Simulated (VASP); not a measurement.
## PdPtAu under changes of volume

One of the cells (16.703 Å³/atom); the others are scaled copies at fixed shape and fractional positions:

```
Au Pt Pd
1.0
     2.86839    0.00000    0.00000
    -1.43419    2.48410    0.00000
     0.00000    0.00000    7.03265
Au Pt Pd
1 1 1
Direct
  0.33333 0.66667 0.00295
  0.66667 0.33333 0.65909
  0.00000 0.00000 0.33796
```

The cell comes from a database or a generator and needn't be the stable form of this composition.

```yaml
Program: VASP 6.6.1
Functional: PBE
Potentials_or_basis: VASP PAW PBE potentials, release 64 (Au, Pt, Pd)
Cutoff: 520 eV
k_mesh: 11 × 11 × 4
Occupations: fermi-dirac, width 0.05 eV
Spin: no spin polarisation
```

```tsv
volume (Å³/atom)	energy over the lowest point (meV/atom)	pressure (GPa)	largest force (eV/Å)
15.393	25.61	11.0	0.267
15.721	8.18	6.1	0.226
16.048	0.00	1.9	0.189
16.703	?	?	?
17.031	19.92	-7.8	0.090
17.358	38.42	-10.3	0.061
```

Task: What does the run at 16.703 Å³/atom give?

Result: Energy over the lowest point 6.82 meV/atom; pressure -5.0 GPa; largest force 0.121 eV/Å.

Worked out: A Birch-Murnaghan fit of order 3 (a polynomial in V^(-2/3)) to the other rows has its minimum at 16.22 Å³/atom with B0 = V·E''(V) = 182 GPa and B' = 5.6 at fixed shape and positions, which overstates the stiffness. It gives 6.78 meV/atom at 16.703 Å³/atom, against the run's 6.82, and -dE/dV = -5.0 GPa, against -5.0.

Energies are extrapolated to zero smearing.

Cost: 6 timed runs behind this (PBE equation of state; inputs of 3 atoms) needed 35 to 44 s of wall time each (median 39 s), on one MPI rank of Intel Xeon Platinum 8559C (Emerald Rapids). Launch command: `mpirun -np 1 vasp_std > vasp.out`. The hosts were shared with other jobs.
